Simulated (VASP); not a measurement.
# NbSiPt (Pnma) in VASP: notebook

The runs below take NbSiPt through single point, with r2SCAN.

All numbers are computed with VASP 6.6.1; they aren't measurements. Logs are shortened: lines on timing, memory, paths and dates and some standing lists are left out, and cuts for length are marked.

### Step 1. The cell of the first run

The structure is orthorhombic, space group Pnma (No. 62). The conventional cell has a = 6.417 Å, b = 3.795 Å, c = 7.339 Å, α = 90.00°, β = 90.00°, γ = 90.00°. Nb (site symmetry m) has 5 Si at 2.64 to 2.77 Å and 6 Pt at 2.90 to 3.05 Å and 4 Nb at 3.09 to 3.44 Å within 3.5 Å. Si (site symmetry m) has 4 Pt at 2.39 to 2.49 Å and 5 Nb at 2.64 to 2.77 Å within 3.2 Å. Within 3.2 Å of Pt (site symmetry m) lie 4 Si at 2.39 to 2.49 Å and 2 Pt at 2.88 Å and 6 Nb at 2.90 to 3.05 Å.

### Step 2. Single point, r2SCAN

Contents of POSCAR:

```
NbSiPt
1.0
    6.4173185000      0.0000000000      0.0000000000
    0.0000000000      3.7952744500      0.0000000000
    0.0000000000      0.0000000000      7.3389286600
Nb Si Pt
4 4 4
Direct
    0.0267765362      0.2500000000      0.1645719759
    0.4732234638      0.7500000000      0.6645719759
    0.5267765362      0.2500000000      0.3354280241
    0.9732234638      0.7500000000      0.8354280241
    0.7692926167      0.2500000000      0.6264363782
    0.7307073833      0.7500000000      0.1264363782
    0.2692926167      0.2500000000      0.8735636218
    0.2307073833      0.7500000000      0.3735636218
    0.1510275689      0.2500000000      0.5653979842
    0.3489724311      0.7500000000      0.0653979842
    0.6510275689      0.2500000000      0.9346020158
    0.8489724311      0.7500000000      0.4346020158
```

Contents of INCAR.step1:

```
SYSTEM = NbSiPt
  PREC = Accurate
  ENCUT = 520
  ISMEAR = -1
  SIGMA = 0.1
  LREAL = .False.
  LASPH = .True.
  NELM = 60
  NBANDS = 66
  GGA = PE
  ALGO = Normal
  EDIFF = 1E-4
  LWAVE = .True.
  LCHARG = .False.
```

Contents of INCAR.step2:

```
SYSTEM = NbSiPt
  PREC = Accurate
  ENCUT = 520
  EDIFF = 1E-7
  ISMEAR = -1
  SIGMA = 0.1
  LREAL = .False.
  LASPH = .True.
  NELM = 60
  ALGO = Normal
  ISIF = 2
  LWAVE = .False.
  LCHARG = .False.
  METAGGA = R2SCAN
  LMIXTAU = .True.
  NBANDS = 66
  ISTART = 1
```

Contents of KPOINTS:

```
regular mesh
0
Gamma
  5 9 5
  0 0 0
```

Potentials or basis: VASP PAW PBE potentials, release 64 (Nb_sv, Si, Pt).

Started as:

```
> cat potpaw_PBE.64/Nb_sv/POTCAR potpaw_PBE.64/Si/POTCAR potpaw_PBE.64/Pt/POTCAR > POTCAR
> cp INCAR.step1 INCAR
> mpirun -np 1 vasp_std > vasp.out
> cp INCAR.step2 INCAR
> mpirun -np 1 vasp_std > vasp.out
```

OUTCAR:

```text
SYSTEM = NbSiPt
   PREC = Accurate
   ENCUT = 520
   EDIFF = 1E-7
   ISMEAR = -1
   LREAL = .False.
   LASPH = .True.
   NELM = 60
   ISIF = 2
   METAGGA = R2SCAN
   ISTART = 1

 ion  position               nearest neighbor table
   1  0.027  0.250  0.165-   7 2.64   6 2.70   6 2.70   8 2.77   8 2.77  10 2.90  10 2.90  11 2.94
                            12 2.97  12 2.97   9 3.05
   2  0.473  0.750  0.665-   8 2.64   5 2.70   5 2.70   7 2.77   7 2.77   9 2.90   9 2.90  12 2.94
                            11 2.97  11 2.97  10 3.05
   3  0.527  0.250  0.335-   5 2.64   8 2.70   8 2.70   6 2.77   6 2.77  12 2.90  12 2.90   9 2.94
                            10 2.97  10 2.97  11 3.05
   4  0.973  0.750  0.835-   6 2.64   7 2.70   7 2.70   5 2.77   5 2.77  11 2.90  11 2.90  10 2.94
                             9 2.97   9 2.97  12 3.05
   5  0.769  0.250  0.626-  11 2.39  12 2.42  12 2.42   9 2.49   3 2.64   2 2.70   2 2.70   4 2.77
                             4 2.77
   6  0.731  0.750  0.126-  12 2.39  11 2.42  11 2.42  10 2.49   4 2.64   1 2.70   1 2.70   3 2.77
                             3 2.77
   7  0.269  0.250  0.874-   9 2.39  10 2.42  10 2.42  11 2.49   1 2.64   4 2.70   4 2.70   2 2.77
                             2 2.77
   8  0.231  0.750  0.374-  10 2.39   9 2.42   9 2.42  12 2.49   2 2.64   3 2.70   3 2.70   1 2.77
                             1 2.77
   9  0.151  0.250  0.565-   7 2.39   8 2.42   8 2.42   5 2.49  12 2.88  12 2.88   2 2.90   2 2.90
                             3 2.94   4 2.97   4 2.97   1 3.05
  10  0.349  0.750  0.065-   8 2.39   7 2.42   7 2.42   6 2.49  11 2.88  11 2.88   1 2.90   1 2.90
                             4 2.94   3 2.97   3 2.97   2 3.05
  11  0.651  0.250  0.935-   5 2.39   6 2.42   6 2.42   7 2.49  10 2.88  10 2.88   4 2.90   4 2.90
                             1 2.94   2 2.97   2 2.97   3 3.05
  12  0.849  0.750  0.435-   6 2.39   5 2.42   5 2.42   8 2.49   9 2.88   9 2.88   3 2.90   3 2.90
                             2 2.94   1 2.97   1 2.97   4 3.05

  LATTYP: Found a simple orthorhombic cell.
 ALAT       =     3.7952744500
 B/A-ratio  =     1.6908707353
 C/A-ratio  =     1.9337017011

  Lattice vectors:

 A1 = (   0.0000000000,  -3.7952744500,   0.0000000000)
 A2 = (   6.4173185000,   0.0000000000,   0.0000000000)
 A3 = (   0.0000000000,   0.0000000000,   7.3389286600)

Analysis of symmetry for initial positions (statically):
=====================================================================
 Subroutine PRICEL returns:
 Original cell was already a primitive cell.

 Routine SETGRP: Setting up the symmetry group for a
 simple orthorhombic supercell.

 Subroutine GETGRP returns: Found  8 space group operations
 (whereof  2 operations were pure point group operations)
 out of a pool of  8 trial point group operations.

The static configuration has the point symmetry S_2 .
 The point group associated with its full space group is D_2h.

Analysis of symmetry for dynamics (positions and initial velocities):
=====================================================================
 Subroutine PRICEL returns:
 Original cell was already a primitive cell.

 Routine SETGRP: Setting up the symmetry group for a
 simple orthorhombic supercell.

 Subroutine GETGRP returns: Found  8 space group operations
 (whereof  2 operations were pure point group operations)
 out of a pool of  8 trial point group operations.

The dynamic configuration has the point symmetry S_2 .
 The point group associated with its full space group is D_2h.

 Subroutine INISYM returns: Found  8 space group operations
 (whereof  2 operations are pure point group operations),
 and found     1 'primitive' translations

----------------------------------------------------------------------------------------

                                     Primitive cell

  volume of cell :     178.7432

  direct lattice vectors                    reciprocal lattice vectors
     6.417318500  0.000000000  0.000000000     0.155828326  0.000000000  0.000000000
     0.000000000  3.795274450  0.000000000     0.000000000  0.263485556  0.000000000
     0.000000000  0.000000000  7.338928660     0.000000000  0.000000000  0.136259670

  length of vectors
     6.417318500  3.795274450  7.338928660     0.155828326  0.263485556  0.136259670

  position of ions in fractional coordinates (direct lattice)
     0.026776536  0.250000000  0.164571976
     0.473223464  0.750000000  0.664571976
     0.526776536  0.250000000  0.335428024
     0.973223464  0.750000000  0.835428024
     0.769292617  0.250000000  0.626436378
     0.730707383  0.750000000  0.126436378
     0.269292617  0.250000000  0.873563622
     0.230707383  0.750000000  0.373563622
     0.151027569  0.250000000  0.565397984
     0.348972431  0.750000000  0.065397984
     0.651027569  0.250000000  0.934602016
     0.848972431  0.750000000  0.434602016

  ion indices of the primitive-cell ions
   primitive index   ion index
                 1           1
                 2           2
                 3           3
                 4           4
                 5           5
                 6           6
                 7           7
                 8           8
                 9           9
                10          10
                11          11
                12          12

----------------------------------------------------------------------------------------

 KPOINTS: regular mesh

Automatic generation of k-mesh.
 Grid dimensions read from file:
 generate k-points for:    5    9    5

 Generating k-lattice:

  Cartesian coordinates                     Fractional coordinates (reciprocal lattice)
     0.031165665  0.000000000  0.000000000     0.200000000  0.000000000  0.000000000
     0.000000000  0.029276173  0.000000000     0.000000000  0.111111111  0.000000000
     0.000000000  0.000000000  0.027251934     0.000000000  0.000000000  0.200000000

  Length of vectors
     0.031165665  0.029276173  0.027251934

  Shift w.r.t. Gamma in fractional coordinates (k-lattice)
     0.000000000  0.000000000  0.000000000

 Subroutine IBZKPT returns following result:
 ===========================================

 Found     45 irreducible k-points:

 Following reciprocal coordinates:
            Coordinates               Weight
  0.000000  0.000000  0.000000      1.000000
  0.200000  0.000000  0.000000      2.000000
  0.400000  0.000000  0.000000      2.000000
  0.000000  0.111111  0.000000      2.000000
  0.200000  0.111111  0.000000      4.000000
  0.400000  0.111111  0.000000      4.000000
[... 16 lines left out ...]
  0.200000  0.222222  0.200000      8.000000
  0.400000  0.222222  0.200000      8.000000
 [... further k-points ...]
   k-points           NKPTS =     45   k-points in BZ     NKDIM =     45   number of bands    NBANDS=     66
   number of dos      NEDOS =    301   number of ions     NIONS =     12
   total plane-waves  NPLWV =  75264
   dimension x,y,z NGX =    48 NGY =   28 NGZ =   56
   dimension x,y,z NGXF=    96 NGYF=   56 NGZF=  112
   ions per type =               4   4   4
   NGX,Y,Z   is equivalent  to a cutoff of  12.43, 12.26, 12.69 a.u.
   NGXF,Y,Z  is equivalent  to a cutoff of  24.87, 24.53, 25.37 a.u.
 SYSTEM =  NbSiPt
   PREC   = accura    normal or accurate (medium, high low for compatibility)
   ISTART =      1    job   : 0-new  1-cont  2-samecut
   ICHARG =      0    charge: 1-file 2-atom 10-const
   ISPIN  =      1    spin polarized calculation?
   LNONCOLLINEAR =      F non collinear calculations
   LSORBIT =      F    spin-orbit coupling
   LASPH  =      T    aspherical Exc in radial PAW
   ENCUT  =  520.0 eV  38.22 Ry    6.18 a.u.  11.93  7.06 13.65*2*pi/ulx,y,z
   NELM   =     60;   NELMIN=  2; NELMDL=  0     # of ELM steps
   EDIFF  = 0.1E-06   stopping-criterion for ELM
   LREAL  =      F    real-space projection
   EDIFFG = 0.1E-05   stopping-criterion for IOM
   NSW    =      0    number of steps for IOM
   IBRION =     -1    ionic relax: 0-MD 1-quasi-New 2-CG
   NFREE  =      0    steps in history (QN), initial steepest desc. (CG)
   ISIF   =      2    stress and relaxation
   ISYM   =      2    0-nonsym 1-usesym 2-fastsym
   POTIM  = 0.5000    time-step for ionic-motion
   TEBEG  =    0.0;   TEEND  =   0.0 temperature during run
   PSTRESS=    0.0 pullay stress
   NELECT =     108.0000    total number of electrons
   NUPDOWN=      -1.0000    fix difference up-down
   EMIN   =  10.00;   EMAX   =-10.00  energy-range for DOS
   EFERMI =   0.00;   METHOD = LEGACY
   ISMEAR =    -1;   SIGMA  =   0.10  broadening in eV -4-tet -1-fermi 0-gaus
   EFERMI_NEDOS =   21; number of points for ismear=-14 and -15
   IALGO  =     38    algorithm
   IMIX   =      4    mixing-type and parameters
     AMIX     =   0.40;   BMIX     =  1.00
     AMIX_MAG =   1.60;   BMIX_MAG =  1.00
  volume/ion in A,a.u.               =      14.90       100.52
  Fermi-wavevector in a.u.,A,eV,Ry     =   1.384011  2.615402 26.061782  1.915487
  Thomas-Fermi vector in A             =   2.508555
   LORBIT       =      0    0 simple, 1 ext, 2 COOP (PROOUT), +10 PAW based schemes
   METAGGA = R2SCAN    functional components
   LHFCALC =     F    Hartree Fock is set to
   AEXX    =    0.0000 exact exchange contribution
   IVDW    =     0    specifies the selected vdW correction
   LEPSILON=     F    determine dielectric tensor
   LRPA    =     F    only Hartree local field effects (RPA)
 non-spin polarized calculation
  energy-cutoff  :      520.00
  volume of cell :      178.74
 maximum number of plane-waves:      4839
 NGX is ok and might be reduce to    48
   NGX = 23   NGY = 15   NGZ = 27

 number of electron     107.9999985 magnetization

 Free energy of the ion-electron system (eV)
  ---------------------------------------------------
  ext. energy  EPLUGINS =         0.00000000
  ---------------------------------------------------
  free energy    TOTEN  =      -350.87459891 eV

  energy without entropy =     -350.67439309  energy(sigma->0) =     -350.77449600

 E-fermi :  12.3742     XC(G=0): -13.7689

 val. band max:       12.3671232842   @ k =   0.2000   0.0000   0.2000
 cond. band min:      12.3834169373   @ k =   0.4000   0.4444   0.2000
 fundamental gap:      0.0162936531
 Fermi energy:        12.3742003958

 k-point     1 :       0.0000    0.0000    0.0000
  band No.  band energies     occupation
      1     -44.8663      2.00000
      2     -44.8534      2.00000
      3     -44.8188      2.00000
      4     -44.8066      2.00000
      5     -20.3576      2.00000
      6     -20.3545      2.00000
[... 58 lines left out ...]
     65      15.3676      0.00000
     66      15.5981      0.00000

 k-point     2 :       0.2000    0.0000    0.0000
  band No.  band energies     occupation
      1     -44.8650      2.00000
      2     -44.8546      2.00000
      3     -44.8176      2.00000
      4     -44.8078      2.00000
      5     -20.3719      2.00000
      6     -20.3579      2.00000
[... 58 lines left out ...]
     65      15.2525      0.00000
     66      15.2527      0.00000

 k-point     3 :       0.4000    0.0000    0.0000
  band No.  band energies     occupation
      1     -44.8618      2.00000
      2     -44.8578      2.00000
      3     -44.8146      2.00000
      4     -44.8108      2.00000
      5     -20.3731      2.00000
      6     -20.3659      2.00000
[... 1438 lines left out ...]
     65      15.6013      0.00000
     66      15.7418      0.00000

 k-point    24 :       0.4000    0.2222    0.2000
  band No.  band energies     occupation
      1     -44.8545      2.00000
      2     -44.8514      2.00000
      3     -44.8183      2.00000
      4     -44.8153      2.00000
      5     -20.3674      2.00000
      6     -20.3650      2.00000
[... 58 lines left out ...]
     65      15.6557      0.00000
     66      15.7911      0.00000

 [... further k-points ...]

------------------------ aborting loop because EDIFF is reached ----------------------------------------

  FORCE on cell =-STRESS in cart. coord.  units (eV):
  Direction    XX          YY          ZZ          XY          YZ          ZX
  --------------------------------------------------------------------------------------
  -------------------------------------------------------------------------------------
  Total        5.2948364      5.4510631      5.6317856      0.0000000      0.0000000      0.0000000
  in kB       47.4606501     48.8609993     50.4809184      0.0000000      0.0000000      0.0000000
  external PRESSURE =      48.9341893 kB  Pullay stress =       0.0000000 kB

 VOLUME and BASIS-vectors are now :
 -----------------------------------------------------------------------------
  energy-cutoff  :      520.00
  volume of cell :      178.74
      direct lattice vectors                 reciprocal lattice vectors
     6.417318500  0.000000000  0.000000000     0.155828326  0.000000000  0.000000000
     0.000000000  3.795274450  0.000000000     0.000000000  0.263485556  0.000000000
     0.000000000  0.000000000  7.338928660     0.000000000  0.000000000  0.136259670

 POSITION                                       TOTAL-FORCE (eV/Angst)
 -----------------------------------------------------------------------------------
      0.17183      0.94882      1.20778         0.000555     -0.000000     -0.013686
      3.03683      2.84646      4.87725        -0.000555      0.000000     -0.013686
      3.38049      0.94882      2.46168         0.000555     -0.000000      0.013686
      6.24548      2.84646      6.13115        -0.000555      0.000000      0.013686
      4.93680      0.94882      4.59737        -0.026174      0.000000     -0.001071
      4.68918      2.84646      0.92791         0.026174      0.000000     -0.001071
      1.72814      0.94882      6.41102        -0.026174      0.000000      0.001071
      1.48052      2.84646      2.74156         0.026174      0.000000      0.001071
      0.96919      0.94882      4.14942         0.008841      0.000000      0.007857
      2.23947      2.84646      0.47995        -0.008841      0.000000      0.007857
      4.17785      0.94882      6.85898         0.008841      0.000000     -0.007857
      5.44813      2.84646      3.18951        -0.008841      0.000000     -0.007857
 -----------------------------------------------------------------------------------
    total drift:                               -0.000000     -0.000000     -0.000000

  FREE ENERGIE OF THE ION-ELECTRON SYSTEM (eV)
  ---------------------------------------------------
  free  energy   TOTEN  =      -350.8745989131 eV

  energy  without entropy=     -350.6743930926  energy(sigma->0) =     -350.77449600
```

It took 16 min on 1 thread of Intel Xeon 6975P-C (Granite Rapids), shared host; peak memory 0.57 GiB.

What came out:

```
Free energy            : -350.8746 eV
Pressure               : 4.9 GPa
Largest force          : 0.026 eV/Å
Band gap on the k mesh : zero (bands 54 and 55 overlap by 0.55 eV)
```

Forces in eV/Å, atoms in the order of the input:
```
Nb   0.001  0.000 -0.014
Nb  -0.001  0.000 -0.014
Nb   0.001  0.000  0.014
Nb  -0.001  0.000  0.014
Si  -0.026  0.000 -0.001
Si   0.026  0.000 -0.001
Si  -0.026  0.000  0.001
Si   0.026  0.000  0.001
Pt   0.009  0.000  0.008
Pt  -0.009  0.000  0.008
Pt   0.009  0.000 -0.008
Pt  -0.009  0.000 -0.008
```

Levels at points of the mesh, in eV from the Fermi level:
```
           k point  band 52  band 53  band 54  band 55  band 56  band 57
(0.00, 0.00, 0.00)    -0.76    -0.35    -0.27     0.40     0.59     0.65
```

Caveat: the cell stands under pressure; the PAW data sets were made with another functional, which shifts forces and pressure a little; spin-orbit coupling is left out, which moves the levels of the heavy elements.

### Step 3. Single point, r2SCAN

This run uses another cell than the first one, of 15.20 Å³/atom.

Contents of POSCAR:

```
NbSiPt
1.0
    6.4606800800      0.0000000000      0.0000000000
    0.0000000000      3.8209189700      0.0000000000
    0.0000000000      0.0000000000      7.3885175200
Nb Si Pt
4 4 4
Direct
    0.0265408500      0.2500000000      0.1639099600
    0.4734591500      0.7500000000      0.6639099600
    0.5265408500      0.2500000000      0.3360900400
    0.9734591500      0.7500000000      0.8360900400
    0.7700915100      0.2500000000      0.6260575300
    0.7299084900      0.7500000000      0.1260575300
    0.2700915100      0.2500000000      0.8739424700
    0.2299084900      0.7500000000      0.3739424700
    0.1512950800      0.2500000000      0.5659639000
    0.3487049200      0.7500000000      0.0659639000
    0.6512950800      0.2500000000      0.9340361000
    0.8487049200      0.7500000000      0.4340361000
```

Contents of INCAR.step1:

```
PREC     = Accurate       # precision mode
ENCUT    = 520            # plane-wave cutoff, eV
ISMEAR   = -1             # smearing method
SIGMA    = 0.1            # smearing width, eV
LREAL    = False          # projectors in reciprocal space
LASPH    = True           # aspherical terms in the spheres
NELM     = 100            # most SCF steps
NBANDS   = 66             # bands
GGA      = PE             # functional
ALGO     = Normal         # electronic algorithm
EDIFF    = 1E-4           # SCF threshold, eV
LWAVE    = True           # write WAVECAR
LCHARG   = False          # write CHGCAR
```

Contents of INCAR.step2:

```
PREC     = Accurate       # precision mode
ENCUT    = 520            # plane-wave cutoff, eV
EDIFF    = 1E-6           # SCF threshold, eV
ISMEAR   = -1             # smearing method
SIGMA    = 0.1            # smearing width, eV
LREAL    = False          # projectors in reciprocal space
LASPH    = True           # aspherical terms in the spheres
NELM     = 100            # most SCF steps
ALGO     = Normal         # electronic algorithm
ISIF     = 2              # what is computed and relaxed
LWAVE    = False          # write WAVECAR
LCHARG   = False          # write CHGCAR
METAGGA  = R2SCAN         # meta-GGA
LMIXTAU  = True         
NBANDS   = 66             # bands
ISTART   = 1
```

Contents of KPOINTS:

```
regular mesh
0
Gamma
  5 9 5
```

Potentials or basis: VASP PAW PBE potentials, release 64 (Nb_sv, Si, Pt).

Started as:

```
> cat potpaw_PBE.64/Nb_sv/POTCAR potpaw_PBE.64/Si/POTCAR potpaw_PBE.64/Pt/POTCAR > POTCAR
> cp INCAR.step1 INCAR
> mpirun -np 1 vasp_std > vasp.out
> cp INCAR.step2 INCAR
> mpirun -np 1 vasp_std > vasp.out
```

Wall time 41 min (1 thread of Oxide Virtual Turin-like, shared host); peak memory 0.54 GiB.

Results (log left out):

| Item | Value |
| --- | --- |
| Free energy | -350.9303 eV |
| Pressure | 0.0 GPa |
| Largest force | 0.023 eV/Å |
| Band gap on the k mesh | zero (bands 54 and 55 overlap by 0.51 eV) |

Forces in eV/Å, atoms in the order of the input:
```
Nb   0.003  0.000 -0.004
Nb  -0.003  0.000 -0.004
Nb   0.003  0.000  0.004
Nb  -0.003  0.000  0.004
Si  -0.020  0.000  0.008
Si   0.020  0.000  0.008
Si  -0.020  0.000 -0.008
Si   0.020  0.000 -0.008
Pt   0.018  0.000  0.013
Pt  -0.018  0.000  0.013
Pt   0.018  0.000 -0.013
Pt  -0.018  0.000 -0.013
```

Levels at points of the mesh, in eV from the Fermi level:
| k point | band 50 | band 51 | band 52 | band 53 | band 54 | band 55 | band 56 | band 57 | band 58 | band 59 |
| --- | --- | --- | --- | --- | --- | --- | --- | --- | --- | --- |
| (0.00, 0.00, 0.00) | -1.36 | -0.77 | -0.70 | -0.34 | -0.23 | 0.43 | 0.57 | 0.65 | 0.68 | 0.86 |

Caveat: the PAW data sets were made with another functional, which shifts forces and pressure a little; spin-orbit coupling is left out, which moves the levels of the heavy elements.

(Continued in part 2 of 2.)

The gap in the log of VASP goes by the Fermi energy; the results here count the filled bands.